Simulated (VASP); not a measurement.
Something may be wrong with this VASP 6.6.1 calculation of NdAl.

INCAR

```
PREC     = Accurate       # precision mode
ENCUT    = 520            # plane-wave cutoff, eV
EDIFF    = 1E-6           # SCF threshold, eV
ISMEAR   = 1              # smearing method
SIGMA    = 2.0            # smearing width, eV
LREAL    = False          # projectors in reciprocal space
LASPH    = True           # aspherical terms in the spheres
NELM     = 82             # most SCF steps
ALGO     = Normal         # electronic algorithm
ISIF     = 2              # what is computed and relaxed
LWAVE    = False          # write WAVECAR
LCHARG   = True           # write CHGCAR
LNONCOLLINEAR= True           # non-collinear magnetism
MAGMOM   = 0 0 3 0 0 -3 0 0 0 0 0 0 # initial moments
LORBIT   = 11             # projections on sites
LSORBIT  = True           # spin-orbit coupling
GGA_COMPAT= False        
LORBMOM  = True         
LMAXMIX  = 6              # l up to which the mixer works
LDAU     = True           # DFT+U
LDAUTYPE = 1            
LDAUL    = 3 -1           # shell
LDAUU    = 7 0            # U, eV
LDAUJ    = 0.9 0        
LDAUPRINT= 1            
GGA      = CA             # functional
```

Contents of KPOINTS:

```
Automatic mesh
0
Gamma
  5 5 7
```

The input POSCAR:

```
NdAl
1.0
    3.7300000000      3.7300000000      0.0000000000
   -3.7300000000      3.7300000000      0.0000000000
    0.0000000000      0.0000000000      3.7300000000
Nd Al
2 2
Direct
    0.5000000000      0.0000000000      0.5000000000
    0.0000000000      0.5000000000      0.5000000000
    0.0000000000      0.0000000000      0.0000000000
    0.5000000000      0.5000000000      0.0000000000
```

Potentials or basis: VASP PAW PBE potentials, release 64 (Nd_3, Al), 4f in core.

Launch:

```console
$ cat potpaw_PBE.64/Nd_3/POTCAR potpaw_PBE.64/Al/POTCAR > POTCAR
$ mpirun -np 1 vasp_ncl > vasp.out
```

OUTCAR:

```text
PREC = Accurate
   ENCUT = 520
   EDIFF = 1E-6
   ISMEAR = 1
   LREAL = False
   LASPH = True
   NELM = 82
   ISIF = 2
   LNONCOLLINEAR = True
   LORBIT = 11
   LSORBIT = True
   GGA = CA

 ion  position               nearest neighbor table
   1  0.500  0.000  0.500-   3 3.23   4 3.23   3 3.23   4 3.23   4 3.23   4 3.23   3 3.23   3 3.23
                             2 3.73   2 3.73   2 3.73   2 3.73
   2  0.000  0.500  0.500-   3 3.23   4 3.23   3 3.23   4 3.23   3 3.23   3 3.23   4 3.23   4 3.23
                             1 3.73   1 3.73   1 3.73   1 3.73
   3  0.000  0.000  0.000-   1 3.23   2 3.23   1 3.23   2 3.23   2 3.23   2 3.23   1 3.23   1 3.23

[... 503 lines left out ...]
     0.0000000     0.0000000     0.0000000     0.0000000     0.0000000     0.0000000     0.0000000
     0.0000000     0.0000000     0.0000000     0.0000000     0.0000000     0.0000000     0.0000000

 total charge

# of ion       s       p       d       tot
------------------------------------------
    1        2.116   5.800   1.004   8.921
    2        2.116   5.800   1.004   8.921
    3        0.465   0.318   0.000   0.783
    4        0.465   0.318   0.000   0.783
--------------------------------------------------
tot          5.162  12.236   2.008  19.407

 magnetization (x)

# of ion       s       p       d       tot
------------------------------------------
    1        0.000   0.000   0.000   0.000
    2        0.000   0.000   0.000   0.000
    3        0.000   0.000   0.000   0.000
    4        0.000   0.000   0.000   0.000
--------------------------------------------------
tot          0.000   0.000   0.000   0.000

 magnetization (y)

# of ion       s       p       d       tot
------------------------------------------
    1        0.000   0.000   0.000   0.000
    2        0.000   0.000   0.000   0.000
    3        0.000   0.000   0.000   0.000
    4        0.000   0.000   0.000   0.000
--------------------------------------------------
tot          0.000   0.000   0.000   0.000

 magnetization (z)

# of ion       s       p       d       tot
------------------------------------------
    1       -0.000  -0.000  -0.001  -0.001
    2        0.000   0.000   0.001   0.001
    3       -0.000   0.000   0.000   0.000
    4       -0.000   0.000   0.000   0.000
--------------------------------------------------
tot         -0.000   0.000   0.000   0.000
```

On the terminal:

```text
POSCAR found type information on POSCAR NdAl
 POSCAR found :  2 types and       4 ions
[... 57 lines left out ...]

 deleting file STOPCAR
```

Problem. Diagnose the run.

Solution. The run was cut off at its time limit. The input holds a flaw that was put in on purpose: smearing far too wide (ISMEAR = 1; SIGMA = 2).

Time and hardware: the LDA+U band structure with spin-orbit coupling behind this (4 atoms in its input) was stopped at its time limit after 5.2 min of wall time on one MPI rank of AMD EPYC 7571. The host was shared with other jobs, which can slow a run.
